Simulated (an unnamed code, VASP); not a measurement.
# SnS2 (Berndtite-2T): VASP beside the unnamed code

Wanted: the spread between two codes on one cell, functional and k mesh. The cell is taken from a series of runs on this material, whose earlier steps may have relaxed, scaled, displaced or heated it; both programs get it as it stands.

Calculated with the unnamed code; plane waves, with VASP 6.6.1 beside it; PBE with D3(BJ).

## (1) Starting point

Symmetry: P-3m1, No. 164, trigonal system. The conventional cell has a = 3.676 Å, b = 3.676 Å, c = 5.902 Å, α = 90.00°, β = 90.00°, γ = 120.00°. Nearest to S lie 3 Sn at 2.59 Å. Nearest to Sn lie 6 S at 2.59 Å. Farther neighbours and most contacts between anions are not listed.

## (2) the unnamed code: zone-centre phonons, PBE with D3(BJ)

The unnamed code runs on its PAW soft_1 files.

Second derivatives magnify differences that forces hide, and they need a tight electronic threshold.

Input file input.yaml:

```yaml
crystal:
  lattice:
    - [3.6761154911, 0.0, 0.0]
    - [-1.8380577455, 3.1836094025, 0.0]
    - [0.0, 0.0, 5.9016211313]
  atoms:
    - { symbol: S, position: [0.3333333333, 0.6666666667, 0.250555364] }
    - { symbol: S, position: [0.6666666667, 0.3333333333, 0.749444636] }
    - { symbol: Sn, position: [0.0, 0.0, 0.0] }
kpoints:
  mp_grid: { grid: [12, 12, 8] }
hamiltonian:
  xc: pbe
  dispersion: d3bj
  pseudopotentials: { kind: paw, paw: { folder: soft_1 } }
scf:
  occupations: { method: fixed }
output:
  eigenvalues: true
phonons:
  method: dfpt
  dielectric: true
  rigid_motions: translations
```

Command:

```bash
dft run input.yaml --threads 4 --pin off --max-ram 10240MiB --backend cpu --events-out ev --progress --plain --runs-dir out
```

Numbers of over 12 decimals in the logs are rounded to 6 here.

The program printed:

```text
Engine: dft, x86_64-unknown-linux-gnu
Pseudopotentials: kind: paw
Pseudopotential: S, paw, valence charge 6, recommended cutoff 420 eV (normal), soft_1/S.paw
Pseudopotential: Sn, paw, valence charge 14, recommended cutoff 420 eV (normal), soft_1/Sn.paw
Functional definition: PBE
  parameter kappa = 0.804
  parameter beta = 0.066725
  exchange = pbe_x(kappa = kappa, mu = beta*pi^2/3)
  correlation = pbe_c(beta = beta)
Crystal: 3 atoms, lattice volume = 69.069 Å³
Basis set: ecut = 420 eV, 1387 PW (Γ), exchange–correlation on 50×50×80 points (8 copies of the dense FFT grid, shifted against one another)
Bands: 17, of which v1, the nominal top of the filled ones, is band 13 counted from 1 (12 counted from 0)
Symmetry: 12 space group operations
k-points: 320 of 1152 (irreducible under 2 space group operations, time reversal used)
Non-local potential: S, projectors of the file, l = 0: 2, l = 1: 2, l = 2: 1
Non-local potential: Sn, projectors of the file, l = 0: 2, l = 1: 2, l = 2: 2, l = 3: 1
PAW form: soft (Blöchl's): semilocal exchange-correlation on the pseudo side does not see the compensation charge
PAW one-centre angular grid: S, 110 points (default); XC on 64 Gauss nodes
PAW one-centre angular grid: Sn, 590 points (default); XC on 64 Gauss nodes
Initial density: superposition of atomic densities (chi_scale 0.1, normalization cell, long waves kept (reshape's long-wave potential 0.08 eV rms))
Initial wavefunctions: pseudopotential atomic-orbital guess
Functional: x = pbe(κ = 0.804, μ = 0.219515), c = pbe(β = 0.066725)
SCF iter   1: F=—  HF=-7830.672717 eV  |F-HF|=—  |Δ(HF+E_count)|=         —  Δρ=3.18e-2  dr2=8.03e-1  ethr=3.10e-3  ⟨swp⟩=5.0  Hψ=26810  notcnv=0  defer=614
preconditioner: auto → Resta (q_TF=auto, 2.318 Å⁻¹)  ε∞=3.0  [insulator: Δε(μ)=1.485 eV  Ē_g=16.131 eV  n_scr=22 (ndim 8)  ℏωp=22.8 eV  f_vac=0.007  ε∞_Penn≈3.0]
SCF iter   2: F=—  HF=-7830.495112 eV  |F-HF|=—  |Δ(HF+E_count)|=   1.78e-1  Δρ=1.66e-2  dr2=1.82e-1  ethr=3.09e-3  ⟨swp⟩=2.0  Hψ=8487  notcnv=0  defer=558
SCF iter   3: F=—  HF=-7830.473540 eV  |F-HF|=—  |Δ(HF+E_count)|=   2.16e-2  Δρ=3.10e-3  dr2=5.38e-3  ethr=6.99e-4  ⟨swp⟩=2.0  Hψ=7715  notcnv=0  defer=634
SCF iter   4: F=—  HF=-7830.475751 eV  |F-HF|=—  |Δ(HF+E_count)|=   2.21e-3  Δρ=9.04e-4  dr2=1.13e-3  ethr=2.07e-5  ⟨swp⟩=3.7  Hψ=11411  notcnv=0  defer=635
SCF iter   5: F=—  HF=-7830.475449 eV  |F-HF|=—  |Δ(HF+E_count)|=   3.02e-4  Δρ=2.73e-4  dr2=8.83e-5  ethr=4.36e-6  ⟨swp⟩=3.0  Hψ=9849  notcnv=0  defer=635
SCF iter   6: F=—  HF=-7830.475520 eV  |F-HF|=—  |Δ(HF+E_count)|=   7.09e-5  Δρ=1.39e-4  dr2=3.01e-5  ethr=3.39e-7  ⟨swp⟩=2.5  Hψ=9538  notcnv=0  defer=635
SCF iter   7: F=—  HF=-7830.475514 eV  |F-HF|=—  |Δ(HF+E_count)|=   5.82e-6  Δρ=4.15e-5  dr2=1.65e-6  ethr=1.16e-7  ⟨swp⟩=2.0  Hψ=7050  notcnv=0  defer=152
SCF iter   8: F=—  HF=-7830.475514 eV  |F-HF|=—  |Δ(HF+E_count)|=   4.97e-8  Δρ=6.96e-6  dr2=4.12e-8  ethr=6.34e-9  ⟨swp⟩=3.0  Hψ=10550  notcnv=0  defer=12
SCF iter   9: F=—  HF=-7830.475514 eV  |F-HF|=—  |Δ(HF+E_count)|=   9.69e-8  Δρ=1.52e-6  dr2=2.33e-9  ethr=1.58e-10  ⟨swp⟩=2.5  Hψ=9219  notcnv=0  defer=12
SCF iter  10: F=-7830.475514 eV  HF=-7830.475514 eV  |F-HF|=8.91e-11  |Δ(HF+E_count)|=   6.46e-9  Δρ=2.71e-7  dr2=7.89e-11  ethr=1.00e-12  ⟨swp⟩=9.4  Hψ=45397  notcnv=0
SCF 1 converged in 10 iterations: F = -7830.475514 eV  dr2 = 7.89e-11
  greatest PAW one-centre occupation: 0.993 electrons in one spin orbital (limit 2), on the Sn atom at site 2 (counted from 0), in its partial waves of l = 2
DFPT response loops at Γ: preconditioner auto → Resta (q_TF=auto, 2.318 Å⁻¹)  ε∞=6.6 (no band partly filled); β = 1.00, the filter's whole step (`scf.mixing.beta` (0.50) is not read by the response loops at its default; to damp them type it under 1.00, their step now; it binds the ground state too); Broyden in place of MSR1
── the response to a field inside a basis, on 12×12×8 k-points: an SCF that follows is theirs, and a resumed run solves both again ──
Bands: 14, of which v1, the nominal top of the filled ones, is band 13 counted from 1 (12 counted from 0)
k-points: 312 of 1152 (irreducible under 4 space group operations)
Initial density: handed on by an earlier stage of this run
Initial wavefunctions: pseudopotential atomic-orbital guess (no wavefunctions were taken with the density)
Eigensolver: Dense (312 Hₖ)
SCF iter   1: F=—  HF=-7830.466301 eV  |F-HF|=—  |Δ(HF+E_count)|=         —  Δρ=1.02e-4  dr2=1.25e-6  ethr=1.00e-1
preconditioner: auto → Resta (q_TF=auto, 2.318 Å⁻¹)  ε∞=3.9  [insulator: Δε(μ)=1.332 eV  Ē_g=13.358 eV  n_scr=22 (ndim 8)  ℏωp=22.8 eV  f_vac=0.024  ε∞_Penn≈3.9]
SCF iter   2: F=—  HF=-7830.466305 eV  |F-HF|=—  |Δ(HF+E_count)|=   3.40e-6  Δρ=5.41e-5  dr2=4.03e-7  ethr=4.82e-9
SCF iter   3: F=-7830.466306 eV  HF=-7830.466306 eV  |F-HF|=1.08e-8  |Δ(HF+E_count)|=   1.41e-6  Δρ=6.81e-6  dr2=1.74e-8  ethr=1.55e-9
SCF 1 converged in 3 iterations: F = -7830.466306 eV  dr2 = 1.74e-8
DFPT response loops at Γ: preconditioner auto → Resta (q_TF=auto, 2.318 Å⁻¹)  ε∞=6.7 (no band partly filled); β = 1.00, the filter's whole step (`scf.mixing.beta` (0.50) is not read by the response loops at its default; to damp them type it under 1.00, their step now; it binds the ground state too); Broyden in place of MSR1
SCF converged after 10 iterations
Free energy (F): -7830.475514 eV
Harris-Foulkes:  -7830.475514 eV  (|F-HF|=8.91e-11)
Internal energy: -7830.475514 eV  (E = F + TS)
E sigma→0 (E₀):  -7830.475514 eV
Fermi energy:    6.370591 eV
--- Per-component energies (eV) ---
  E_band       = -122.749087
  E_kinetic    = 378.877215
  E_local      = -1758.299725  (includes V_loc(G=0)·N_el)
  E_nonlocal   = 214.400638
  E_hartree    = 816.404728
  E_xc         = -302.327738
  E_vxc        = -244.091516  (∫ρ·V_xc dr)
  E_paw        = -5589.081922  (= ΣΔE_a)
  E_vpaw       = -346.445547  (= ΣTr[D̂ρ^β])
  E_aug_tail   = 0.000294  (compensation charges beyond the density's cutoff)
  E_ewald      = -1589.485584
  E_disp       = -0.963422  (pairwise vdW)
  E_smearing   = -0.000000  (= −TS)
  E_closure    = 0.000000  (closes the sum)
  Σ components = -7830.475514   (vs F -7830.475514, Δ=0.00e0)
--- Band table (eV; the first three rows and the last of 320) ---
  k-point 0: bands = [... 9 lower, 5.7015, 5.9618, 5.9618, 6.3626, 8.1284, 9.9478, 11.7089, 11.7089]
  k-point 1: bands = [... 9 lower, 5.6835, 5.9869, 5.9869, 6.0291, 8.3848, 9.9589, 11.6693, 11.6693]
  k-point 2: bands = [... 9 lower, 5.6493, 5.6493, 6.0386, 6.0386, 8.8277, 9.9839, 11.5769, 11.5769]
  k-point 319: bands = [... 9 lower, 2.8628, 3.6607, 5.7412, 5.9414, 9.0701, 11.5593, 12.2107, 13.0332]
--- Phonons (Γ-DFPT): 4 representative perturbations + reference, on 320 of 1152 k-points (Σ response iterations 12) ---
  k mesh reduced under 2 symmetry operations, with k and −k counted as one. Each operation leaves every solved perturbation unchanged. A smaller set is not considered because the run solves the response to a homogeneous field
  ASR residual: 9.365e-5 → 0.000e0 eV/Å²; symmetrization residual: 3.641e-6 eV/Å²
  pairwise dispersion correction: d3bj (s6 = 1.0, s8 = 0.7875, a1 = 0.4289, a2_bohr = 4.4407), with the weights of each atom's references fixed at the reference crystal's, and the forces and stress that the weights' published response gives there kept as a pressure on the atom's counted neighbours (hamiltonian.dispersion)
  ASR residual per site (eV/Å²): 6.76e-5 6.76e-5 9.37e-5
  Γ frequencies (cm⁻¹): 0.00 0.00 0.00 199.69 199.69 203.06 203.06 304.45 332.78
  ε∞ (high-frequency dielectric tensor):
        8.585041    -0.000000    -0.000000
       -0.000000     8.585041     0.000000
       -0.000000     0.000000     6.248492
  ε⁰ (static dielectric tensor: ions relaxed, cell fixed):
       19.046682    -0.000000    -0.000000
       -0.000000    19.046682    -0.000000
       -0.000000    -0.000000     6.769217
  ε⁰ − ε∞ (ionic part):
       10.461642    -0.000000    -0.000000
       -0.000000    10.461642    -0.000000
       -0.000000    -0.000000     0.520725
  softest optical mode at Γ: 199.69 cm⁻¹; the repairs (sum rule, projections) moved no ω² at Γ by more than (0.92 cm⁻¹)²
  Born effective charges Z* (e; rows j = field, columns β = displacement):
    site 0:
        -2.46876    0.00000    0.00000
         0.00000   -2.46876   -0.00000
         0.00000   -0.00000   -0.91787
    site 1:
        -2.46876    0.00000    0.00000
         0.00000   -2.46876   -0.00000
         0.00000   -0.00000   -0.91787
    site 2:
         4.93752   -0.00000   -0.00000
        -0.00000    4.93752    0.00000
        -0.00000    0.00000    1.83574
  Z* charge neutrality: 1.320e-3 e pre-enforcement
  solved inside a basis spanned on kpoints, on 12×12×8 k-points, its susceptibility summed on 20×20×12: ε∞ is read to err by 2.8e-2, Z* by 2.0e-2 e (field_mesh: kpoints solves on kpoints); Z* is corrected for what the basis lacks
  optical modes at Γ without the LO–TO term, one row a degenerate level:
      ω (cm⁻¹)  modes    IR ((D/Å)²/amu)
        199.69      2            27.0194
        203.06      2             0.0000
        304.45      1             0.0000
        332.78      1             1.8675
  optical modes at Γ + LO–TO along q̂ = [1.0000, 0.0000, 0.0000]:
      ω (cm⁻¹)  modes    IR ((D/Å)²/amu)
        199.69      1            13.5097
        203.06      2             0.0000
[...]
optical modes at Γ + LO–TO along q̂ = [0.0000, 1.0000, 0.0000]:
      ω (cm⁻¹)  modes    IR ((D/Å)²/amu)
[...]
203.06      2             0.0000
        297.44      1            13.5097
        304.45      1             0.0000
        332.78      1             1.8675
  optical modes at Γ + LO–TO along q̂ = [0.0000, 0.0000, 1.0000]:
      ω (cm⁻¹)  modes    IR ((D/Å)²/amu)
        199.69      2            27.0194
        203.06      2             0.0000
        304.45      1             0.0000
        346.37      1             1.8675
```

Wall time 5.3 min (4 threads of Intel Xeon at 2.50GHz (Skylake/Cascade Lake), shared host); peak memory 1.6 GiB.

Reading the cycles: dr2 is the Hartree energy of the density residual (eV), the measure of convergence; HF is the Harris–Foulkes estimate of the energy, which meets the free energy F at convergence.

(Continued in part 2 of 2.)

[Lines on the potential files, build, host, timing and source positions are cut from VASP's logs without a mark.]

[Logs are printed without paths, hosts, clocks, repeated set-up lines and the standing remarks that a program may print on its own settings, such as how far it seeks lower states.]

[Hosts, paths, dates, database ids (printed as entryN), source tags and the programs' standing remarks are cut or masked in the printed files.]

[VASP runs that did not converge can be left out without a line of their own.]
